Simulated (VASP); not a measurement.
# LaTe (Pm-3m) in VASP: notebook

Runs on LaTe. Level: PBEsol. Tasks: single point, relaxation of cell and atoms.

Program: VASP 6.6.1. These are calculated values, not measurements. Logs are shortened: lines on timing, memory, paths and dates and some standing lists are left out, and cuts for length are marked.

## (1) The crystal as given

Symmetry: Pm-3m, No. 221, cubic system. The conventional cell has a = 3.753 Å, b = 3.753 Å, c = 3.753 Å, α = 90.00°, β = 90.00°, γ = 90.00°. La (site symmetry m-3m) is surrounded by 8 Te at 3.25 Å. Around Te (site symmetry m-3m) lie 8 La at 3.25 Å.

The cell comes from a database or a generator and needn't be the stable form of this composition.

## (2) Single point, PBEsol, collinear spin, typed start

Contents of INCAR:

```
PREC = Accurate
ENCUT = 520
EDIFF = 1E-6
ISMEAR = 0
SIGMA = 0.1
LREAL = False
LASPH = True
NELM = 150
ALGO = Normal
ISIF = 2
LWAVE = False
LCHARG = False
ISPIN = 2
MAGMOM = 0.18 0
LORBIT = 11
LMAXMIX = 6
GGA = PS
NBANDS = 20
```

Contents of KPOINTS:

```
regular mesh
0
Gamma
  16 16 16
```

Contents of POSCAR:

```
LaTe
1.0
    3.7527718309      0.0000000000      0.0000000000
    0.0000000000      3.7527718309      0.0000000000
    0.0000000000      0.0000000000      3.7527718309
La Te
1 1
Direct
    0.0000000000      0.0000000000      0.0000000000
    0.5000000000      0.5000000000      0.5000000000
```

Potentials or basis: VASP PAW PBE potentials, release 64 (La, Te).

Run with:

```
$ cat potpaw_PBE.64/La/POTCAR potpaw_PBE.64/Te/POTCAR > POTCAR
$ mpirun -np 1 vasp_std > vasp.out
```

OUTCAR:

```text
PREC = Accurate
   ENCUT = 520
   EDIFF = 1E-6
   ISMEAR = 0
   LREAL = False
   LASPH = True
   NELM = 150
   ISIF = 2
   ISPIN = 2
   LORBIT = 11
   GGA = PS

 ion  position               nearest neighbor table
   1  0.000  0.000  0.000-   2 3.25   2 3.25   2 3.25   2 3.25   2 3.25   2 3.25   2 3.25   2 3.25

   2  0.500  0.500  0.500-   1 3.25   1 3.25   1 3.25   1 3.25   1 3.25   1 3.25   1 3.25   1 3.25

  LATTYP: Found a simple cubic cell.
 ALAT       =     3.7527718309

  Lattice vectors:

 A1 = (   3.7527718309,   0.0000000000,   0.0000000000)
 A2 = (   0.0000000000,   3.7527718309,   0.0000000000)
 A3 = (   0.0000000000,   0.0000000000,   3.7527718309)

Analysis of symmetry for initial positions (statically):
=====================================================================
 Subroutine PRICEL returns:
 Original cell was already a primitive cell.

 Routine SETGRP: Setting up the symmetry group for a
 simple cubic supercell.

 Subroutine GETGRP returns: Found 48 space group operations
 (whereof 48 operations were pure point group operations)
 out of a pool of 48 trial point group operations.

The static configuration has the point symmetry O_h .

Analysis of symmetry for dynamics (positions and initial velocities):
=====================================================================
 Subroutine PRICEL returns:
 Original cell was already a primitive cell.

 Routine SETGRP: Setting up the symmetry group for a
 simple cubic supercell.

 Subroutine GETGRP returns: Found 48 space group operations
 (whereof 48 operations were pure point group operations)
 out of a pool of 48 trial point group operations.

The dynamic configuration has the point symmetry O_h .

Analysis of structural, dynamic, and magnetic symmetry:
=====================================================================
 Subroutine PRICEL returns:
 Original cell was already a primitive cell.

 Routine SETGRP: Setting up the symmetry group for a
 simple cubic supercell.

 Subroutine GETGRP returns: Found 48 space group operations
 (whereof 48 operations were pure point group operations)
 out of a pool of 48 trial point group operations.

The overall configuration has the point symmetry O_h .

 Subroutine INISYM returns: Found 48 space group operations
 (whereof 48 operations are pure point group operations),
 and found     1 'primitive' translations

----------------------------------------------------------------------------------------

                                     Primitive cell

  volume of cell :      52.8514

  direct lattice vectors                    reciprocal lattice vectors
     3.752771831  0.000000000  0.000000000     0.266469704  0.000000000  0.000000000
     0.000000000  3.752771831  0.000000000     0.000000000  0.266469704  0.000000000
     0.000000000  0.000000000  3.752771831     0.000000000  0.000000000  0.266469704

  length of vectors
     3.752771831  3.752771831  3.752771831     0.266469704  0.266469704  0.266469704

  position of ions in fractional coordinates (direct lattice)
     0.000000000  0.000000000  0.000000000
     0.500000000  0.500000000  0.500000000

  ion indices of the primitive-cell ions
   primitive index   ion index
                 1           1
                 2           2

----------------------------------------------------------------------------------------

 KPOINTS: regular mesh

Automatic generation of k-mesh.
 Grid dimensions read from file:
 generate k-points for:   16   16   16

 Generating k-lattice:

  Cartesian coordinates                     Fractional coordinates (reciprocal lattice)
     0.016654357  0.000000000  0.000000000     0.062500000  0.000000000  0.000000000
     0.000000000  0.016654357  0.000000000     0.000000000  0.062500000  0.000000000
     0.000000000  0.000000000  0.016654357     0.000000000  0.000000000  0.062500000

  Length of vectors
     0.016654357  0.016654357  0.016654357

  Shift w.r.t. Gamma in fractional coordinates (k-lattice)
     0.000000000  0.000000000  0.000000000

 Subroutine IBZKPT returns following result:
 ===========================================

 Found    165 irreducible k-points:

 Following reciprocal coordinates:
            Coordinates               Weight
  0.000000  0.000000  0.000000      1.000000
  0.062500  0.000000  0.000000      6.000000
  0.125000  0.000000  0.000000      6.000000
  0.187500  0.000000  0.000000      6.000000
  0.250000  0.000000  0.000000      6.000000
  0.312500  0.000000  0.000000      6.000000
[... 16 lines left out ...]
  0.437500  0.125000  0.000000     24.000000
  0.500000  0.125000  0.000000     12.000000
 [... further k-points ...]
   k-points           NKPTS =    165   k-points in BZ     NKDIM =    165   number of bands    NBANDS=     20
   number of dos      NEDOS =    301   number of ions     NIONS =      2
   total plane-waves  NPLWV =  21952
   dimension x,y,z NGX =    28 NGY =   28 NGZ =   28
   dimension x,y,z NGXF=    56 NGYF=   56 NGZF=   56
   ions per type =               1   1
   NGX,Y,Z   is equivalent  to a cutoff of  12.40, 12.40, 12.40 a.u.
   NGXF,Y,Z  is equivalent  to a cutoff of  24.81, 24.81, 24.81 a.u.
 SYSTEM =  unknown system
   PREC   = accura    normal or accurate (medium, high low for compatibility)
   ISTART =      0    job   : 0-new  1-cont  2-samecut
   ICHARG =      2    charge: 1-file 2-atom 10-const
   ISPIN  =      2    spin polarized calculation?
   LNONCOLLINEAR =      F non collinear calculations
   LSORBIT =      F    spin-orbit coupling
   LASPH  =      T    aspherical Exc in radial PAW
   ENCUT  =  520.0 eV  38.22 Ry    6.18 a.u.   6.98  6.98  6.98*2*pi/ulx,y,z
   NELM   =    150;   NELMIN=  2; NELMDL= -5     # of ELM steps
   EDIFF  = 0.1E-05   stopping-criterion for ELM
   LREAL  =      F    real-space projection
   EDIFFG = 0.1E-04   stopping-criterion for IOM
   NSW    =      0    number of steps for IOM
   IBRION =     -1    ionic relax: 0-MD 1-quasi-New 2-CG
   NFREE  =      0    steps in history (QN), initial steepest desc. (CG)
   ISIF   =      2    stress and relaxation
   ISYM   =      2    0-nonsym 1-usesym 2-fastsym
   POTIM  = 0.5000    time-step for ionic-motion
   TEBEG  =    0.0;   TEEND  =   0.0 temperature during run
   PSTRESS=    0.0 pullay stress
   NELECT =      17.0000    total number of electrons
   NUPDOWN=      -1.0000    fix difference up-down
   EMIN   =  10.00;   EMAX   =-10.00  energy-range for DOS
   EFERMI =   0.00;   METHOD = LEGACY
   ISMEAR =     0;   SIGMA  =   0.10  broadening in eV -4-tet -1-fermi 0-gaus
   EFERMI_NEDOS =   21; number of points for ismear=-14 and -15
   IALGO  =     38    algorithm
   IMIX   =      4    mixing-type and parameters
     AMIX     =   0.40;   BMIX     =  1.00
     AMIX_MAG =   1.60;   BMIX_MAG =  1.00
  volume/ion in A,a.u.               =      26.43       178.33
  Fermi-wavevector in a.u.,A,eV,Ry     =   1.121689  2.119684 17.118651  1.258185
  Thomas-Fermi vector in A             =   2.258344
   LORBIT       =     11    0 simple, 1 ext, 2 COOP (PROOUT), +10 PAW based schemes
   GGA     = PS    functional components
   LHFCALC =     F    Hartree Fock is set to
   AEXX    =    0.0000 exact exchange contribution
   IVDW    =     0    specifies the selected vdW correction
   LEPSILON=     F    determine dielectric tensor
   LRPA    =     F    only Hartree local field effects (RPA)
 spin polarized calculation
 Gauss-broadening in eV      SIGMA  =   0.10
  energy-cutoff  :      520.00
  volume of cell :       52.85
 maximum number of plane-waves:      1452
 NGX is ok and might be reduce to    28
   NGX = 13   NGY = 13   NGZ = 13

 number of electron      16.9999998 magnetization       0.0018201

 number of electron      16.9999998 magnetization      -0.0002206

 Free energy of the ion-electron system (eV)
  ---------------------------------------------------
  ext. energy  EPLUGINS =         0.00000000
  ---------------------------------------------------
  free energy    TOTEN  =       -11.78463646 eV

  energy without entropy =      -11.77525163  energy(sigma->0) =      -11.77994405

 E-fermi :  10.5982     XC(G=0): -10.8053

 val. band max:       10.5938918994   @ k =   0.3750   0.2500   0.0000
 cond. band min:      10.6043960379   @ k =   0.3125   0.2500   0.0000
 fundamental gap:      0.0105041385
 Fermi energy:        10.5982054096

 spin component 1

 k-point     1 :       0.0000    0.0000    0.0000
  band No.  band energies     occupation
      1     -22.1868      1.00000
      2      -5.6691      1.00000
      3      -5.6691      1.00000
      4      -5.6691      1.00000
      5      -2.0478      1.00000
      6       9.0520      1.00000
[... 12 lines left out ...]
     19      14.2885      0.00000
     20      14.3001      0.00000

 k-point     2 :       0.0625    0.0000    0.0000
  band No.  band energies     occupation
      1     -22.1838      1.00000
      2      -5.7280      1.00000
      3      -5.6644      1.00000
      4      -5.6644      1.00000
      5      -1.9801      1.00000
      6       8.6521      1.00000
[... 12 lines left out ...]
     19      14.4075      0.00000
     20      14.4198      0.00000

 k-point     3 :       0.1250    0.0000    0.0000
  band No.  band energies     occupation
      1     -22.1754      1.00000
      2      -5.8864      1.00000
      3      -5.6510      1.00000
      4      -5.6510      1.00000
      5      -1.7931      1.00000
      6       8.0009      1.00000
[... 12 lines left out ...]
     19      14.6834      0.00000
     20      14.6834      0.00000

 k-point     4 :       0.1875    0.0000    0.0000
  band No.  band energies     occupation
      1     -22.1627      1.00000
      2      -6.1031      1.00000
      3      -5.6307      1.00000
      4      -5.6307      1.00000
      5      -1.5230      1.00000
      6       7.2619      1.00000
[... 429 lines left out ...]
 k-point    23 :       0.4375    0.1250    0.0000
  band No.  band energies     occupation
      1     -22.1001      1.00000
      2      -6.7681      1.00000
      3      -5.6935      1.00000
      4      -5.5352      1.00000
      5      -0.4616      1.00000
      6       5.1637      1.00000
[... 12 lines left out ...]
     19      15.2653      0.00000
     20      15.9950      0.00000

 k-point    24 :       0.5000    0.1250    0.0000
  band No.  band energies     occupation
      1     -22.0971      1.00000
      2      -6.8037      1.00000
      3      -5.6867      1.00000
      4      -5.5305      1.00000
      5      -0.4046      1.00000
      6       5.0540      1.00000
[... 12 lines left out ...]
     19      15.3936      0.00000
     20      15.9691      0.00000

 [... further k-points ...]

 spin component 2

 k-point     1 :       0.0000    0.0000    0.0000
  band No.  band energies     occupation
      1     -22.1869      1.00000
      2      -5.6692      1.00000
      3      -5.6692      1.00000
      4      -5.6692      1.00000
      5      -2.0478      1.00000
      6       9.0518      1.00000
[... 12 lines left out ...]
     19      14.2884      0.00000
     20      14.3154      0.00000

 k-point     2 :       0.0625    0.0000    0.0000
  band No.  band energies     occupation
      1     -22.1839      1.00000
      2      -5.7281      1.00000
      3      -5.6645      1.00000
      4      -5.6645      1.00000
      5      -1.9801      1.00000
      6       8.6520      1.00000
[... 12 lines left out ...]
     19      14.4075      0.00000
     20      14.4237      0.00000

 k-point     3 :       0.1250    0.0000    0.0000
  band No.  band energies     occupation
      1     -22.1754      1.00000
      2      -5.8865      1.00000
      3      -5.6510      1.00000
      4      -5.6510      1.00000
      5      -1.7931      1.00000
      6       8.0008      1.00000
[... 12 lines left out ...]
     19      14.6834      0.00000
     20      14.6834      0.00000

 k-point     4 :       0.1875    0.0000    0.0000
  band No.  band energies     occupation
      1     -22.1627      1.00000
      2      -6.1032      1.00000
      3      -5.6307      1.00000
      4      -5.6307      1.00000
      5      -1.5230      1.00000
      6       7.2618      1.00000
[... 429 lines left out ...]
 k-point    23 :       0.4375    0.1250    0.0000
  band No.  band energies     occupation
      1     -22.1002      1.00000
      2      -6.7682      1.00000
      3      -5.6936      1.00000
      4      -5.5353      1.00000
      5      -0.4616      1.00000
      6       5.1636      1.00000
[... 12 lines left out ...]
     19      15.2652      0.00000
     20      15.9949      0.00000

 k-point    24 :       0.5000    0.1250    0.0000
  band No.  band energies     occupation
      1     -22.0971      1.00000
      2      -6.8038      1.00000
      3      -5.6868      1.00000
      4      -5.5306      1.00000
      5      -0.4046      1.00000
      6       5.0539      1.00000
[... 12 lines left out ...]
     19      15.3934      0.00000
     20      15.9691      0.00000

 [... further k-points ...]
[... 5 lines left out ...]
  --------------------------------------------------------------------------------------
  -------------------------------------------------------------------------------------
  Total        2.4875435      2.4875435      2.4875435     -0.0000000     -0.0000000     -0.0000000
  in kB       75.4092801     75.4092801     75.4092801     -0.0000000     -0.0000000     -0.0000000
  external PRESSURE =      75.4092801 kB  Pullay stress =       0.0000000 kB

 VOLUME and BASIS-vectors are now :
 -----------------------------------------------------------------------------
  energy-cutoff  :      520.00
  volume of cell :       52.85
      direct lattice vectors                 reciprocal lattice vectors
     3.752771831  0.000000000  0.000000000     0.266469704  0.000000000  0.000000000
     0.000000000  3.752771831  0.000000000     0.000000000  0.266469704  0.000000000
     0.000000000  0.000000000  3.752771831     0.000000000  0.000000000  0.266469704

 POSITION                                       TOTAL-FORCE (eV/Angst)
 -----------------------------------------------------------------------------------
      0.00000      0.00000      0.00000         0.000000      0.000000      0.000000
      1.87639      1.87639      1.87639         0.000000      0.000000      0.000000
 -----------------------------------------------------------------------------------
    total drift:                               -0.000000      0.000000     -0.000000

  FREE ENERGIE OF THE ION-ELECTRON SYSTEM (eV)
  ---------------------------------------------------
  free  energy   TOTEN  =       -11.7846364608 eV

  energy  without entropy=      -11.7752516323  energy(sigma->0) =      -11.77994405

 total charge

# of ion       s       p       d       f       tot
--------------------------------------------------
    1        2.032   5.594   0.900   0.151   8.677
    2        1.346   2.143   0.038   0.000   3.528
--------------------------------------------------
tot          3.379   7.738   0.937   0.151  12.205

 magnetization (x)

# of ion       s       p       d       f       tot
--------------------------------------------------
    1       -0.000  -0.000  -0.000  -0.000  -0.000
    2        0.000   0.000  -0.000   0.000   0.000
--------------------------------------------------
tot         -0.000   0.000  -0.000  -0.000  -0.000
```

Run time: 2.3 min. Hardware: 1 thread of AMD EPYC 9R45 (Zen 5), shared host; peak memory 0.38 GiB.

What came out:

| Quantity | Value |
| --- | --- |
| Free energy | -11.7846 eV |
| Pressure | 7.5 GPa |
| Band gap on the k mesh | none (metal or under the smearing width) |
| Net moment | 0.00 μB per cell |
| Valence electrons inside the program's atomic spheres | La 8.68; Te 3.53 |

Caveat: the PAW data sets were made with another functional, which shifts forces and pressure a little.

(Part 1 of 2 ends here.)
